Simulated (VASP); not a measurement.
# Cd3Pd (Pm-3m) in VASP: a series of runs

The runs below take Cd3Pd through single point, with r2SCAN+D3(BJ).

All numbers are computed with VASP 6.6.1; they aren't measurements. Logs are shortened: lines on timing, memory, paths and dates and some standing lists are left out, and cuts for length are marked.

## (1) The cell of the first run

The structure is cubic, space group Pm-3m (No. 221). The conventional cell has a = 4.246 Å, b = 4.246 Å, c = 4.246 Å, α = 90.00°, β = 90.00°, γ = 90.00°. Cd (site symmetry 4/mmm) has 8 Cd at 3.00 Å and 4 Pd at 3.00 Å within 4.0 Å. Within 4.0 Å of Pd (site symmetry m-3m) lie 12 Cd at 3.00 Å.

## (2) Single point, r2SCAN+D3(BJ)

The input, POSCAR:

```
Cd3Pd
1.0
    4.2455600208      0.0000000000      0.0000000000
    0.0000000000      4.2455600208      0.0000000000
    0.0000000000      0.0000000000      4.2455600208
Cd Pd
3 1
Direct
    0.0000000000      0.5000000000      0.5000000000
    0.5000000000      0.0000000000      0.5000000000
    0.5000000000      0.5000000000      0.0000000000
    0.0000000000      0.0000000000      0.0000000000
```

The input, INCAR.step1:

```
SYSTEM = Cd3Pd
PREC = Accurate
ENCUT = 520
ISMEAR = -1
SIGMA = 0.1
LREAL = .False.
LASPH = .True.
NELM = 80
NBANDS = 31
GGA = PE
ALGO = Normal
EDIFF = 1E-4
LWAVE = .True.
LCHARG = .False.
```

The input, INCAR.step2:

```
SYSTEM = Cd3Pd
PREC = Accurate
ENCUT = 520
EDIFF = 1E-6
ISMEAR = -1
SIGMA = 0.1
LREAL = .False.
LASPH = .True.
NELM = 80
ALGO = Normal
ISIF = 2
LWAVE = .False.
LCHARG = .False.
METAGGA = R2SCAN
LMIXTAU = .True.
IVDW = 12
VDW_S6 = 1.0
VDW_S8 = 0.78981345
VDW_A1 = 0.49484001
VDW_A2 = 5.73083694
NBANDS = 31
ISTART = 1
```

The input, KPOINTS:

```
regular mesh
0
Gamma
  6 6 6
  0 0 0
```

Potentials or basis: VASP PAW PBE potentials, release 64 (Cd, Pd).

The run is started by

```console
$ cat potpaw_PBE.64/Cd/POTCAR potpaw_PBE.64/Pd/POTCAR > POTCAR
$ cp INCAR.step1 INCAR
$ mpirun -np 1 vasp_std > vasp.out
$ cp INCAR.step2 INCAR
$ mpirun -np 1 vasp_std > vasp.out
```

OUTCAR:

```text
SYSTEM = Cd3Pd
   PREC = Accurate
   ENCUT = 520
   EDIFF = 1E-6
   ISMEAR = -1
   LREAL = .False.
   LASPH = .True.
   NELM = 80
   ISIF = 2
   METAGGA = R2SCAN
   IVDW = 12
   ISTART = 1
 IVDW          = 12

 ion  position               nearest neighbor table
   1  0.000  0.500  0.500-   2 3.00   3 3.00   4 3.00   3 3.00   4 3.00   2 3.00   4 3.00   4 3.00
                             2 3.00   3 3.00   3 3.00   2 3.00
   2  0.500  0.000  0.500-   1 3.00   3 3.00   4 3.00   3 3.00   4 3.00   1 3.00   3 3.00   3 3.00
                             1 3.00   4 3.00   4 3.00   1 3.00
   3  0.500  0.500  0.000-   1 3.00   2 3.00   4 3.00   1 3.00   2 3.00   2 3.00   4 3.00   2 3.00
                             1 3.00   4 3.00   1 3.00   4 3.00
   4  0.000  0.000  0.000-   1 3.00   2 3.00   3 3.00   1 3.00   2 3.00   1 3.00   3 3.00   1 3.00
                             2 3.00   3 3.00   2 3.00   3 3.00

  LATTYP: Found a simple cubic cell.
 ALAT       =     4.2455600208

  Lattice vectors:

 A1 = (   4.2455600208,   0.0000000000,   0.0000000000)
 A2 = (   0.0000000000,   4.2455600208,   0.0000000000)
 A3 = (   0.0000000000,   0.0000000000,   4.2455600208)

Analysis of symmetry for initial positions (statically):
=====================================================================
 Subroutine PRICEL returns:
 Original cell was already a primitive cell.

 Routine SETGRP: Setting up the symmetry group for a
 simple cubic supercell.

 Subroutine GETGRP returns: Found 48 space group operations
 (whereof 48 operations were pure point group operations)
 out of a pool of 48 trial point group operations.

The static configuration has the point symmetry O_h .

Analysis of symmetry for dynamics (positions and initial velocities):
=====================================================================
 Subroutine PRICEL returns:
 Original cell was already a primitive cell.

 Routine SETGRP: Setting up the symmetry group for a
 simple cubic supercell.

 Subroutine GETGRP returns: Found 48 space group operations
 (whereof 48 operations were pure point group operations)
 out of a pool of 48 trial point group operations.

The dynamic configuration has the point symmetry O_h .

 Subroutine INISYM returns: Found 48 space group operations
 (whereof 48 operations are pure point group operations),
 and found     1 'primitive' translations

----------------------------------------------------------------------------------------

[... 91 lines left out ...]
   EDIFF  = 0.1E-05   stopping-criterion for ELM
   LREAL  =      F    real-space projection
   EDIFFG = 0.1E-04   stopping-criterion for IOM
   NSW    =      0    number of steps for IOM
   IBRION =     -1    ionic relax: 0-MD 1-quasi-New 2-CG
   NFREE  =      0    steps in history (QN), initial steepest desc. (CG)
   ISIF   =      2    stress and relaxation
   ISYM   =      2    0-nonsym 1-usesym 2-fastsym
   POTIM  = 0.5000    time-step for ionic-motion
   TEBEG  =    0.0;   TEEND  =   0.0 temperature during run
   PSTRESS=    0.0 pullay stress
   NELECT =      46.0000    total number of electrons
   NUPDOWN=      -1.0000    fix difference up-down
   EMIN   =  10.00;   EMAX   =-10.00  energy-range for DOS
   EFERMI =   0.00;   METHOD = LEGACY
   ISMEAR =    -1;   SIGMA  =   0.10  broadening in eV -4-tet -1-fermi 0-gaus
   EFERMI_NEDOS =   21; number of points for ismear=-14 and -15
   IALGO  =     38    algorithm
   IMIX   =      4    mixing-type and parameters
     AMIX     =   0.40;   BMIX     =  1.00
     AMIX_MAG =   1.60;   BMIX_MAG =  1.00
  volume/ion in A,a.u.               =      19.13       129.10
  Fermi-wavevector in a.u.,A,eV,Ry     =   1.381632  2.610906 25.972265  1.908908
  Thomas-Fermi vector in A             =   2.506399
   LORBIT       =      0    0 simple, 1 ext, 2 COOP (PROOUT), +10 PAW based schemes
   METAGGA = R2SCAN    functional components
   LHFCALC =     F    Hartree Fock is set to
   AEXX    =    0.0000 exact exchange contribution
   IVDW    =    12    specifies the selected vdW correction
   LEPSILON=     F    determine dielectric tensor
   LRPA    =     F    only Hartree local field effects (RPA)
 non-spin polarized calculation
  energy-cutoff  :      520.00
  volume of cell :       76.53
 maximum number of plane-waves:      2103
 NGX is ok and might be reduce to    32
   NGX = 15   NGY = 15   NGZ = 15

 number of electron      46.0000010 magnetization

 Free energy of the ion-electron system (eV)
  ---------------------------------------------------
  ext. energy  EPLUGINS =         0.00000000
  ---------------------------------------------------
  free energy    TOTEN  =       -84.22430848 eV

  energy without entropy =      -84.19568152  energy(sigma->0) =      -84.20999500

 E-fermi :   4.3789     XC(G=0): -12.5217

 val. band max:        4.2104289293   @ k =   0.0000   0.0000   0.0000
 cond. band min:       4.4635347795   @ k =   0.3333   0.1667   0.0000
 fundamental gap:      0.2531058501
 Fermi energy:         4.3789376244

 k-point     1 :       0.0000    0.0000    0.0000
  band No.  band energies     occupation
      1      -6.1665      2.00000
      2      -5.9049      2.00000
      3      -5.9049      2.00000
      4      -5.9049      2.00000
      5      -5.5480      2.00000
      6      -5.5480      2.00000
[... 669 lines left out ...]
     30      19.0821      0.00000
     31      19.0821      0.00000

------------------------ aborting loop because EDIFF is reached ----------------------------------------

 Edisp (eV)   -0.95512

 E8    (eV) :    -0.3347

  FORCE on cell =-STRESS in cart. coord.  units (eV):
  Direction    XX          YY          ZZ          XY          YZ          ZX
  --------------------------------------------------------------------------------------
  -------------------------------------------------------------------------------------
  Total      -2.03829    -2.03829    -2.03829     0.00000     0.00000     0.00000
  in kB     -42.67491   -42.67491   -42.67491     0.00000     0.00000     0.00000
  external pressure =      -42.67 kB  Pullay stress =        0.00 kB

 VOLUME and BASIS-vectors are now :
 -----------------------------------------------------------------------------
  energy-cutoff  :      520.00
  volume of cell :       76.53
      direct lattice vectors                 reciprocal lattice vectors
     4.245560021  0.000000000  0.000000000     0.235540187  0.000000000  0.000000000
     0.000000000  4.245560021  0.000000000     0.000000000  0.235540187  0.000000000
     0.000000000  0.000000000  4.245560021     0.000000000  0.000000000  0.235540187

 POSITION                                       TOTAL-FORCE (eV/Angst)
 -----------------------------------------------------------------------------------
      0.00000      2.12278      2.12278         0.000000      0.000000      0.000000
      2.12278      0.00000      2.12278         0.000000      0.000000      0.000000
      2.12278      2.12278      0.00000         0.000000      0.000000      0.000000
      0.00000      0.00000      0.00000         0.000000      0.000000      0.000000
 -----------------------------------------------------------------------------------
    total drift:                                0.000000     -0.000000     -0.000000

  FREE ENERGIE OF THE ION-ELECTRON SYSTEM (eV)
  ---------------------------------------------------
  free  energy   TOTEN  =       -85.1794323020 eV

  energy  without entropy=      -85.1508053435  energy(sigma->0) =      -85.16511882
```

OSZICAR.step1:

```text
N       E                     dE             d eps       ncg     rms          rms(c)
DAV:   1     0.367639328122E+03    0.36764E+03   -0.23969E+04  1240   0.148E+03
DAV:   2     0.152989340614E+01   -0.36611E+03   -0.34890E+03  1345   0.393E+02
DAV:   3    -0.885948654151E+01   -0.10389E+02   -0.10353E+02  1415   0.774E+01
DAV:   4    -0.890759717621E+01   -0.48111E-01   -0.48103E-01  1359   0.474E+00
DAV:   5    -0.890828795858E+01   -0.69078E-03   -0.69076E-03  1471   0.604E-01    0.727E+00
DAV:   6    -0.843042112130E+01    0.47787E+00   -0.16974E+00  1354   0.129E+01    0.704E+00
DAV:   7    -0.836319845266E+01    0.67223E-01   -0.39325E-01  1352   0.396E+00    0.388E+00
DAV:   8    -0.833908336077E+01    0.24115E-01   -0.85619E-02  1317   0.207E+00    0.133E+00
DAV:   9    -0.833747909367E+01    0.16043E-02   -0.17598E-02  1345   0.127E+00    0.167E-01
DAV:  10    -0.833739098998E+01    0.88104E-04   -0.59728E-04  1152   0.162E-01
   1 F= -.83373910E+01 E0= -.83218461E+01  d E =-.310897E-01
```

Run time: 4.2 min. Hardware: 1 thread of AMD EPYC 7R13, shared host; peak memory 0.18 GiB.

Results:

```yaml
Free_energy: -85.1794 eV
Pressure: -4.3 GPa
Band_gap_on_the_k_mesh: zero (bands 23 and 24 overlap by 5.14 eV)
Dispersion_energy_per_atom: -0.239 eV
```

Caveat: three body term missing; the cell stands under tension; the PAW data sets were made with another functional, which shifts forces and pressure a little.

## (3) Single point, r2SCAN+D3(BJ)

This run uses another cell than the first one, of 19.63 Å³/atom.

The input, POSCAR:

```
Cd3Pd
1.0
    4.2820043786      0.0000000000      0.0000000000
    0.0000000000      4.2820043786      0.0000000000
    0.0000000000      0.0000000000      4.2820043786
Cd Pd
3 1
Direct
    0.0000000000      0.5000000000      0.5000000000
    0.5000000000      0.0000000000      0.5000000000
    0.5000000000      0.5000000000      0.0000000000
    0.0000000000      0.0000000000      0.0000000000
```

The input, INCAR.step1:

```
SYSTEM = Cd3Pd
ALGO = Normal ; EDIFF = 1E-4
ENCUT = 520 ; GGA = PE
ISMEAR = -1 ; LASPH = .True.
LCHARG = .False. ; LREAL = .False.
LWAVE = .True. ; NBANDS = 31
NELM = 80 ; PREC = Accurate
SIGMA = 0.1
```

The input, INCAR.step2:

```
SYSTEM = Cd3Pd
ALGO = Normal ; EDIFF = 1E-7
ENCUT = 520 ; ISIF = 2
ISMEAR = -1 ; ISTART = 1
IVDW = 12 ; LASPH = .True.
LCHARG = .False. ; LMIXTAU = .True.
LREAL = .False. ; LWAVE = .False.
METAGGA = R2SCAN ; NBANDS = 31
NELM = 80 ; PREC = Accurate
SIGMA = 0.1 ; VDW_A1 = 0.49484001
VDW_A2 = 5.73083694 ; VDW_S6 = 1.0
VDW_S8 = 0.78981345
```

The input, KPOINTS:

```
k-points
0
Gamma
  6 6 6
  0 0 0
```

Potentials or basis: VASP PAW PBE potentials, release 64 (Cd, Pd).

The run is started by

```console
$ cat potpaw_PBE.64/Cd/POTCAR potpaw_PBE.64/Pd/POTCAR > POTCAR
$ cp INCAR.step1 INCAR
$ mpirun -np 1 vasp_std > vasp.out
$ cp INCAR.step2 INCAR
$ mpirun -np 1 vasp_std > vasp.out
```

It took 4.7 min on 1 thread of AMD EPYC 7R13, shared host; peak memory 0.19 GiB.

It converged, with:

| Property | Result |
| --- | --- |
| Free energy | -85.1147 eV |
| Pressure | -6.1 GPa |
| Band gap on the k mesh | zero (bands 23 and 24 overlap by 4.90 eV) |
| Dispersion energy per atom | -0.233 eV |

Levels at points of the mesh, in eV from the Fermi level:
```csv
k point,band 19,band 20,band 21,band 22,band 23,band 24,band 25,band 26,band 27,band 28
"(0.00, 0.00, 0.00)",-2.20,-2.20,-2.20,-0.12,-0.12,-0.12,3.51,3.51,4.07,8.23
"(0.50, 0.00, 0.00)",-2.92,-2.89,-2.23,-2.23,3.34,3.48,3.48,3.72,3.72,5.10
"(0.50, 0.50, 0.00)",-3.61,-2.76,-2.76,-2.30,-1.33,-1.17,5.45,6.10,6.48,6.48
"(0.50, 0.50, 0.50)",-2.64,-2.15,-2.15,-1.56,-1.56,-1.56,0.83,0.83,0.83,1.78
```

Caveat: three body term missing; the cell stands under tension; the PAW data sets were made with another functional, which shifts forces and pressure a little.

## (4) Single point, r2SCAN+D3(BJ)

This run uses another cell than the first one, of 20.13 Å³/atom.

The input, POSCAR:

```
Cd3Pd
1.0
    4.3178387173      0.0000000000      0.0000000000
    0.0000000000      4.3178387173      0.0000000000
    0.0000000000      0.0000000000      4.3178387173
Cd Pd
3 1
Direct
    0.0000000000      0.5000000000      0.5000000000
    0.5000000000      0.0000000000      0.5000000000
    0.5000000000      0.5000000000      0.0000000000
    0.0000000000      0.0000000000      0.0000000000
```

The input, INCAR.step1:

```
ALGO     = Normal         # electronic algorithm
EDIFF    = 1E-4           # SCF threshold, eV
ENCUT    = 520            # plane-wave cutoff, eV
GGA      = PE             # functional
ISMEAR   = -1             # smearing method
LASPH    = True           # aspherical terms in the spheres
LCHARG   = False          # write CHGCAR
LREAL    = False          # projectors in reciprocal space
LWAVE    = True           # write WAVECAR
NBANDS   = 31             # bands
NELM     = 100            # most SCF steps
PREC     = Accurate       # precision mode
SIGMA    = 0.1            # smearing width, eV
```

The input, INCAR.step2:

```
ALGO     = Normal         # electronic algorithm
EDIFF    = 1E-6           # SCF threshold, eV
ENCUT    = 520            # plane-wave cutoff, eV
ISIF     = 2              # what is computed and relaxed
ISMEAR   = -1             # smearing method
ISTART   = 1            
IVDW     = 12             # dispersion correction
LASPH    = True           # aspherical terms in the spheres
LCHARG   = False          # write CHGCAR
LMIXTAU  = True         
LREAL    = False          # projectors in reciprocal space
LWAVE    = False          # write WAVECAR
METAGGA  = R2SCAN         # meta-GGA
NBANDS   = 31             # bands
NELM     = 100            # most SCF steps
PREC     = Accurate       # precision mode
SIGMA    = 0.1            # smearing width, eV
VDW_A1   = 0.49484001   
VDW_A2   = 5.73083694   
VDW_S6   = 1.0          
VDW_S8   = 0.78981345
```

The input, KPOINTS:

```
k-points
0
Gamma
  6 6 6
```

The run is started by

```console
$ cat potpaw_PBE.64/Cd/POTCAR potpaw_PBE.64/Pd/POTCAR > POTCAR
$ cp INCAR.step1 INCAR
$ mpirun -np 1 vasp_std > vasp.out
$ cp INCAR.step2 INCAR
$ mpirun -np 1 vasp_std > vasp.out
```

Run time: 3.8 min. Hardware: 1 thread of AMD EPYC 7R13, shared host; peak memory 0.19 GiB.

It converged, with:

```yaml
Free_energy: -85.0287 eV
Pressure: -7.7 GPa
Band_gap_on_the_k_mesh: zero (bands 23 and 24 overlap by 4.67 eV)
Dispersion_energy_per_atom: -0.227 eV
```

Levels at points of the mesh, in eV from the Fermi level:
```
           k point  band 19  band 20  band 21  band 22  band 23  band 24  band 25  band 26  band 27  band 28
(0.00, 0.00, 0.00)    -2.15    -2.15    -2.15    -0.07    -0.07    -0.07     3.36     3.36     3.96     8.12
(0.50, 0.00, 0.00)    -2.83    -2.80    -2.18    -2.16     3.20     3.42     3.42     3.67     3.67     4.95
(0.50, 0.50, 0.00)    -3.56    -2.68    -2.68    -2.24    -1.30    -1.15     5.35     5.96     6.35     6.35
(0.50, 0.50, 0.50)    -2.54    -2.10    -2.10    -1.47    -1.47    -1.47     0.75     0.75     0.75     1.72
```

Caveat: three body term missing; the cell stands under tension; the PAW data sets were made with another functional, which shifts forces and pressure a little.

## (5) Summary

```csv
cell,gap on the mesh (eV),pressure (GPa)
"a = 4.246 Å, 4 atoms",none,-4.3
"a = 4.282 Å, 4 atoms",none,-6.1
"a = 4.318 Å, 4 atoms",none,-7.7
```

Alike in all rows: task single point; level r2SCAN+D3(BJ); potentials or basis VASP PAW PBE potentials, release 64 (Cd, Pd); no spin polarisation; k mesh 6 × 6 × 6; cutoff (eV) 520; smearing fermi-dirac 0.1 eV.

Caveats: three body term missing; the cell stands under tension; the PAW data sets were made with another functional, which shifts forces and pressure a little.

Total energies depend on the potentials used, so only differences within one code and one set of settings carry meaning.

The gap in the log of VASP goes by the Fermi energy; the results here count the filled bands.